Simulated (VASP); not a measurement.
# Pt3Pb (Pm-3m) in VASP: notebook, part 2 of 3

VASP 6.6.1.

## Step 3: Single point, r2SCAN

This run uses another cell than the first one, of 17.14 Å³/atom, 1.026 times its volume.

File POSCAR:

```
Pt3Pb
1.0
    4.0931985905      0.0000000000      0.0000000000
    0.0000000000      4.0931985905      0.0000000000
    0.0000000000      0.0000000000      4.0931985905
Pt Pb
3 1
Direct
    0.0000000000      0.5000000000      0.5000000000
    0.5000000000      0.0000000000      0.5000000000
    0.5000000000      0.5000000000      0.0000000000
    0.0000000000      0.0000000000      0.0000000000
```

File INCAR.step1:

```
PREC     = Accurate       # precision mode
ENCUT    = 520            # plane-wave cutoff, eV
ISMEAR   = 0              # smearing method
SIGMA    = 0.1            # smearing width, eV
LREAL    = F              # projectors in reciprocal space
LASPH    = T              # aspherical terms in the spheres
NELM     = 100            # most SCF steps
NBANDS   = 30             # bands
GGA      = PE             # functional
ALGO     = Normal         # electronic algorithm
EDIFF    = 1E-4           # SCF threshold, eV
LWAVE    = T              # write WAVECAR
LCHARG   = F              # write CHGCAR
```

File INCAR.step2:

```
PREC     = Accurate       # precision mode
ENCUT    = 520            # plane-wave cutoff, eV
EDIFF    = 1E-7           # SCF threshold, eV
ISMEAR   = 0              # smearing method
SIGMA    = 0.1            # smearing width, eV
LREAL    = F              # projectors in reciprocal space
LASPH    = T              # aspherical terms in the spheres
NELM     = 100            # most SCF steps
ALGO     = Normal         # electronic algorithm
ISIF     = 2              # what is computed and relaxed
LWAVE    = F              # write WAVECAR
LCHARG   = F              # write CHGCAR
METAGGA  = R2SCAN         # meta-GGA
LMIXTAU  = T            
NBANDS   = 30             # bands
ISTART   = 1
```

File KPOINTS:

```
regular mesh
0
Gamma
  4 4 4
```

Potentials or basis: VASP PAW PBE potentials, release 64 (Pt, Pb_d).

The run is started by

```bash
$ cat potpaw_PBE.64/Pt/POTCAR potpaw_PBE.64/Pb_d/POTCAR > POTCAR
$ cp INCAR.step1 INCAR
$ mpirun -np 1 vasp_std > vasp.out
$ cp INCAR.step2 INCAR
$ mpirun -np 1 vasp_std > vasp.out
```

OUTCAR:

```text
PREC = Accurate
   ENCUT = 520
   EDIFF = 1E-7
   ISMEAR = 0
   LREAL = F
   LASPH = T
   NELM = 100
   ISIF = 2
   METAGGA = R2SCAN
   ISTART = 1

 ion  position               nearest neighbor table
   1  0.000  0.500  0.500-   2 2.89   3 2.89   4 2.89   3 2.89   4 2.89   2 2.89   4 2.89   4 2.89
                             2 2.89   3 2.89   3 2.89   2 2.89
   2  0.500  0.000  0.500-   1 2.89   3 2.89   4 2.89   3 2.89   4 2.89   1 2.89   3 2.89   3 2.89
                             1 2.89   4 2.89   4 2.89   1 2.89
   3  0.500  0.500  0.000-   1 2.89   2 2.89   4 2.89   1 2.89   2 2.89   2 2.89   4 2.89   2 2.89
                             1 2.89   4 2.89   1 2.89   4 2.89
   4  0.000  0.000  0.000-   1 2.89   2 2.89   3 2.89   1 2.89   2 2.89   1 2.89   3 2.89   1 2.89
                             2 2.89   3 2.89   2 2.89   3 2.89

  LATTYP: Found a simple cubic cell.
 ALAT       =     4.0931985905

  Lattice vectors:

 A1 = (   4.0931985905,   0.0000000000,   0.0000000000)
 A2 = (   0.0000000000,   4.0931985905,   0.0000000000)
 A3 = (   0.0000000000,   0.0000000000,   4.0931985905)

Analysis of symmetry for initial positions (statically):
=====================================================================
 Subroutine PRICEL returns:
 Original cell was already a primitive cell.

 Routine SETGRP: Setting up the symmetry group for a
 simple cubic supercell.

 Subroutine GETGRP returns: Found 48 space group operations
 (whereof 48 operations were pure point group operations)
 out of a pool of 48 trial point group operations.

The static configuration has the point symmetry O_h .

Analysis of symmetry for dynamics (positions and initial velocities):
=====================================================================
 Subroutine PRICEL returns:
 Original cell was already a primitive cell.

 Routine SETGRP: Setting up the symmetry group for a
 simple cubic supercell.

 Subroutine GETGRP returns: Found 48 space group operations
 (whereof 48 operations were pure point group operations)
 out of a pool of 48 trial point group operations.

The dynamic configuration has the point symmetry O_h .

 Subroutine INISYM returns: Found 48 space group operations
 (whereof 48 operations are pure point group operations),
 and found     1 'primitive' translations

----------------------------------------------------------------------------------------

                                     Primitive cell

  volume of cell :      68.5786

  direct lattice vectors                    reciprocal lattice vectors
     4.093198591  0.000000000  0.000000000     0.244307716  0.000000000  0.000000000
     0.000000000  4.093198591  0.000000000     0.000000000  0.244307716  0.000000000
     0.000000000  0.000000000  4.093198591     0.000000000  0.000000000  0.244307716

  length of vectors
     4.093198591  4.093198591  4.093198591     0.244307716  0.244307716  0.244307716

  position of ions in fractional coordinates (direct lattice)
     0.000000000  0.500000000  0.500000000
     0.500000000  0.000000000  0.500000000
     0.500000000  0.500000000  0.000000000
     0.000000000  0.000000000  0.000000000

  ion indices of the primitive-cell ions
[... 28 lines left out ...]
 ===========================================

 Found     10 irreducible k-points:

 Following reciprocal coordinates:
            Coordinates               Weight
  0.000000  0.000000  0.000000      1.000000
  0.250000  0.000000  0.000000      6.000000
  0.500000  0.000000  0.000000      3.000000
  0.250000  0.250000  0.000000     12.000000
  0.500000  0.250000  0.000000     12.000000
  0.500000  0.500000  0.000000      3.000000
  0.250000  0.250000  0.250000      8.000000
  0.500000  0.250000  0.250000     12.000000
  0.500000  0.500000  0.250000      6.000000
  0.500000  0.500000  0.500000      1.000000
   k-points           NKPTS =     10   k-points in BZ     NKDIM =     10   number of bands    NBANDS=     30
   number of dos      NEDOS =    301   number of ions     NIONS =      4
   total plane-waves  NPLWV =  27000
   dimension x,y,z NGX =    30 NGY =   30 NGZ =   30
   dimension x,y,z NGXF=    60 NGYF=   60 NGZF=   60
   ions per type =               3   1
   NGX,Y,Z   is equivalent  to a cutoff of  12.18, 12.18, 12.18 a.u.
   NGXF,Y,Z  is equivalent  to a cutoff of  24.37, 24.37, 24.37 a.u.
 SYSTEM =  unknown system
   PREC   = accura    normal or accurate (medium, high low for compatibility)
   ISTART =      1    job   : 0-new  1-cont  2-samecut
   ICHARG =      0    charge: 1-file 2-atom 10-const
   ISPIN  =      1    spin polarized calculation?
   LNONCOLLINEAR =      F non collinear calculations
   LSORBIT =      F    spin-orbit coupling
   LASPH  =      T    aspherical Exc in radial PAW
   ENCUT  =  520.0 eV  38.22 Ry    6.18 a.u.   7.61  7.61  7.61*2*pi/ulx,y,z
   NELM   =    100;   NELMIN=  2; NELMDL=  0     # of ELM steps
   EDIFF  = 0.1E-06   stopping-criterion for ELM
   LREAL  =      F    real-space projection
   EDIFFG = 0.1E-05   stopping-criterion for IOM
   NSW    =      0    number of steps for IOM
   IBRION =     -1    ionic relax: 0-MD 1-quasi-New 2-CG
   NFREE  =      0    steps in history (QN), initial steepest desc. (CG)
   ISIF   =      2    stress and relaxation
   ISYM   =      2    0-nonsym 1-usesym 2-fastsym
   POTIM  = 0.5000    time-step for ionic-motion
   TEBEG  =    0.0;   TEEND  =   0.0 temperature during run
   PSTRESS=    0.0 pullay stress
   NELECT =      44.0000    total number of electrons
   NUPDOWN=      -1.0000    fix difference up-down
   EMIN   =  10.00;   EMAX   =-10.00  energy-range for DOS
   EFERMI =   0.00;   METHOD = LEGACY
   ISMEAR =     0;   SIGMA  =   0.10  broadening in eV -4-tet -1-fermi 0-gaus
   EFERMI_NEDOS =   21; number of points for ismear=-14 and -15
   IALGO  =     38    algorithm
   IMIX   =      4    mixing-type and parameters
     AMIX     =   0.40;   BMIX     =  1.00
     AMIX_MAG =   1.60;   BMIX_MAG =  1.00
  volume/ion in A,a.u.               =      17.14       115.70
  Fermi-wavevector in a.u.,A,eV,Ry     =   1.411983  2.668262 27.125894  1.993697
  Thomas-Fermi vector in A             =   2.533779
   LORBIT       =      0    0 simple, 1 ext, 2 COOP (PROOUT), +10 PAW based schemes
   METAGGA = R2SCAN    functional components
   LHFCALC =     F    Hartree Fock is set to
   AEXX    =    0.0000 exact exchange contribution
   IVDW    =     0    specifies the selected vdW correction
   LEPSILON=     F    determine dielectric tensor
   LRPA    =     F    only Hartree local field effects (RPA)
 non-spin polarized calculation
 Gauss-broadening in eV      SIGMA  =   0.10
  energy-cutoff  :      520.00
  volume of cell :       68.58
 maximum number of plane-waves:      1856
   NGX = 15   NGY = 15   NGZ = 15

 number of electron      43.9999981 magnetization

 Free energy of the ion-electron system (eV)
  ---------------------------------------------------
  ext. energy  EPLUGINS =         0.00000000
  ---------------------------------------------------
  free energy    TOTEN  =      -211.27165342 eV

  energy without entropy =     -211.26127199  energy(sigma->0) =     -211.26646271

 E-fermi :  10.8233     XC(G=0): -13.8829

 val. band max:       10.8098839485   @ k =   0.5000   0.0000   0.0000
 cond. band min:      11.1053543335   @ k =   0.5000   0.5000   0.2500
 fundamental gap:      0.2954703850
 Fermi energy:        10.8232613750

 k-point     1 :       0.0000    0.0000    0.0000
  band No.  band energies     occupation
      1      -7.2230      2.00000
      2      -7.2230      2.00000
      3      -7.1774      2.00000
      4      -7.1774      2.00000
      5      -7.1774      2.00000
      6      -1.7993      2.00000
[... 319 lines left out ...]
     29      23.7295      0.00000
     30      23.7295      0.00000

------------------------ aborting loop because EDIFF is reached ----------------------------------------

  FORCE on cell =-STRESS in cart. coord.  units (eV):
  Direction    XX          YY          ZZ          XY          YZ          ZX
  --------------------------------------------------------------------------------------
  -------------------------------------------------------------------------------------
  Total        0.2494731      0.2494731      0.2494731     -0.0000000     -0.0000000     -0.0000000
  in kB        5.8283535      5.8283535      5.8283535     -0.0000000     -0.0000000     -0.0000000
  external PRESSURE =       5.8283535 kB  Pullay stress =       0.0000000 kB

 VOLUME and BASIS-vectors are now :
 -----------------------------------------------------------------------------
  energy-cutoff  :      520.00
  volume of cell :       68.58
      direct lattice vectors                 reciprocal lattice vectors
     4.093198591  0.000000000  0.000000000     0.244307716  0.000000000  0.000000000
     0.000000000  4.093198591  0.000000000     0.000000000  0.244307716  0.000000000
     0.000000000  0.000000000  4.093198591     0.000000000  0.000000000  0.244307716

 POSITION                                       TOTAL-FORCE (eV/Angst)
 -----------------------------------------------------------------------------------
      0.00000      2.04660      2.04660         0.000000      0.000000      0.000000
      2.04660      0.00000      2.04660         0.000000      0.000000      0.000000
      2.04660      2.04660      0.00000         0.000000      0.000000      0.000000
      0.00000      0.00000      0.00000         0.000000      0.000000      0.000000
 -----------------------------------------------------------------------------------
    total drift:                                0.000000      0.000000     -0.000000

  FREE ENERGIE OF THE ION-ELECTRON SYSTEM (eV)
  ---------------------------------------------------
  free  energy   TOTEN  =      -211.2716534198 eV

  energy  without entropy=     -211.2612719938  energy(sigma->0) =     -211.26646271
```

Wall time 82 s (1 thread of AMD EPYC 9755, shared host); peak memory 0.14 GiB.

What came out:

| Quantity | Value |
| --- | --- |
| Free energy | -211.2717 eV |
| Pressure | 0.6 GPa |
| Band gap on the k mesh | zero (band 22 reaches 10.81 eV, above the bottom of band 23 at 10.36 eV) |

Caveat: the k points lie up to 0.38 Å⁻¹ apart; the PAW data sets were made with another functional, which shifts forces and pressure a little; spin-orbit coupling is left out, which moves the levels of the heavy elements.

## Step 4: Relaxation of cell and atoms, r2SCAN

File POSCAR:

```
Pt3Pb
1.0
    4.0580000000      0.0000000000      0.0000000000
    0.0000000000      4.0580000000      0.0000000000
    0.0000000000      0.0000000000      4.0580000000
Pt Pb
3 1
Direct
    0.0000000000      0.5000000000      0.5000000000
    0.5000000000      0.0000000000      0.5000000000
    0.5000000000      0.5000000000      0.0000000000
    0.0000000000      0.0000000000      0.0000000000
```

File INCAR.step1:

```
SYSTEM = Pt3Pb
ALGO = Normal
EDIFF = 1E-4
ENCUT = 600
GGA = PE
ISMEAR = 0
LASPH = .TRUE.
LCHARG = .FALSE.
LREAL = .FALSE.
LWAVE = .TRUE.
NELM = 100
PREC = Accurate
SIGMA = 0.1
```

File INCAR.step2:

```
SYSTEM = Pt3Pb
ALGO = Normal
EDIFF = 1E-7
EDIFFG = -0.04
ENCUT = 600
IBRION = 2
ISIF = 3
ISMEAR = 0
ISTART = 1
LASPH = .TRUE.
LCHARG = .FALSE.
LMIXTAU = .TRUE.
LREAL = .FALSE.
LWAVE = .FALSE.
METAGGA = R2SCAN
NELM = 100
NSW = 90
PREC = Accurate
SIGMA = 0.1
```

File KPOINTS:

```
k-points
0
G
  4 4 4
  0 0 0
```

Potentials or basis: VASP PAW PBE potentials, release 64 (Pt, Pb_d).

The run is started by

```bash
$ cat potpaw_PBE.64/Pt/POTCAR potpaw_PBE.64/Pb_d/POTCAR > POTCAR
$ cp INCAR.step1 INCAR
$ mpirun -np 1 vasp_std > vasp.out
$ cp INCAR.step2 INCAR
$ mpirun -np 1 vasp_std > vasp.out
```

OUTCAR:

```text
SYSTEM = Pt3Pb
   EDIFF = 1E-7
   EDIFFG = -0.04
   ENCUT = 600
   IBRION = 2
   ISIF = 3
   ISMEAR = 0
   ISTART = 1
   LASPH = .TRUE.
   LREAL = .FALSE.
   METAGGA = R2SCAN
   NELM = 100
   NSW = 90
   PREC = Accurate

 ion  position               nearest neighbor table
   1  0.000  0.500  0.500-   2 2.87   3 2.87   4 2.87   3 2.87   4 2.87   2 2.87   4 2.87   4 2.87
                             2 2.87   3 2.87   3 2.87   2 2.87
   2  0.500  0.000  0.500-   1 2.87   3 2.87   4 2.87   3 2.87   4 2.87   1 2.87   3 2.87   3 2.87
                             1 2.87   4 2.87   4 2.87   1 2.87
   3  0.500  0.500  0.000-   1 2.87   2 2.87   4 2.87   1 2.87   2 2.87   2 2.87   4 2.87   2 2.87
                             1 2.87   4 2.87   1 2.87   4 2.87
   4  0.000  0.000  0.000-   1 2.87   2 2.87   3 2.87   1 2.87   2 2.87   1 2.87   3 2.87   1 2.87
                             2 2.87   3 2.87   2 2.87   3 2.87

  LATTYP: Found a simple cubic cell.
 ALAT       =     4.0580000000
[... 214 lines left out ...]
 cond. band min:       9.9483852962   @ k =   0.5000   0.5000   0.2500
 fundamental gap:      0.3031780895
 Fermi energy:         9.6587924343

 k-point     1 :       0.0000    0.0000    0.0000
  band No.  band energies     occupation
      1      -8.1363      2.00000
      2      -8.1363      2.00000
      3      -8.1011      2.00000
      4      -8.1011      2.00000
      5      -8.1011      2.00000
      6      -2.2376      2.00000
[... 316 lines left out ...]
--------------------------------------- Ionic step        3  -------------------------------------------

 number of electron      43.9999992 magnetization

 Free energy of the ion-electron system (eV)
  ---------------------------------------------------
  ext. energy  EPLUGINS =         0.00000000
  ---------------------------------------------------
  free energy    TOTEN  =      -211.26861623 eV

  energy without entropy =     -211.25824590  energy(sigma->0) =     -211.26343106

 E-fermi :  10.7531     XC(G=0): -13.8564

 val. band max:       10.7397137960   @ k =   0.5000   0.0000   0.0000
 cond. band min:      11.0355905168   @ k =   0.5000   0.5000   0.2500
 fundamental gap:      0.2958767208
 Fermi energy:        10.7530717877

 k-point     1 :       0.0000    0.0000    0.0000
  band No.  band energies     occupation
      1      -7.2772      2.00000
      2      -7.2772      2.00000
      3      -7.2322      2.00000
      4      -7.2322      2.00000
      5      -7.2322      2.00000
      6      -1.8256      2.00000
[... 310 lines left out ...]
  FREE ENERGIE OF THE ION-ELECTRON SYSTEM (eV)
  ---------------------------------------------------
  free  energy   TOTEN  =      -211.2686162254 eV

  energy  without entropy=     -211.2582458998  energy(sigma->0) =     -211.26343106

 reached required accuracy - stopping structural energy minimisation
```

Run time: 3.6 min. Hardware: 1 thread of AMD EPYC 9755, shared host; peak memory 0.16 GiB.

Results:

```
Free energy                            : -211.2686 eV
Relaxed volume                         : 17.21 Å³/atom
Relaxed cell                           : a = 4.098 Å, b = 4.098 Å, c = 4.098 Å, α = 90.00°, β = 90.00°, γ = 90.00°
Space group after relaxing (to 0.05 Å) : Pm-3m (No. 221)
Energy gained by relaxing              : 9.2 meV/atom
Ionic steps                            : 3
Pressure after relaxing                : -0.1 GPa
Band gap on the k mesh                 : zero (band 22 reaches 10.74 eV, above the bottom of band 23 at 10.29 eV)
```

Step by step:
```
step  energy change (eV)  largest force (eV/Å)  pressure (GPa)  volume (Å³)
   1              0.0000                0.0000            6.18        66.82
   2              0.1167                0.0000          -10.29        73.26
   3             -0.0369                0.0000           -0.12        68.84
```

Final structure:
```yaml
crystal:
  lattice:
    - [4.09844, 0.00000, 0.00000]
    - [0.00000, 4.09844, 0.00000]
    - [0.00000, 0.00000, 4.09844]
  atoms:
    - { symbol: Pt, position: [0.00000, 0.50000, 0.50000] }
    - { symbol: Pt, position: [0.50000, 0.00000, 0.50000] }
    - { symbol: Pt, position: [0.50000, 0.50000, 0.00000] }
    - { symbol: Pb, position: [0.00000, 0.00000, 0.00000] }
```

Caveat: the k points lie up to 0.38 Å⁻¹ apart in the final cell; the PAW data sets were made with another functional, which shifts forces and pressure a little; spin-orbit coupling is left out, which moves the levels of the heavy elements.

(Part 2 of 3 ends here.)
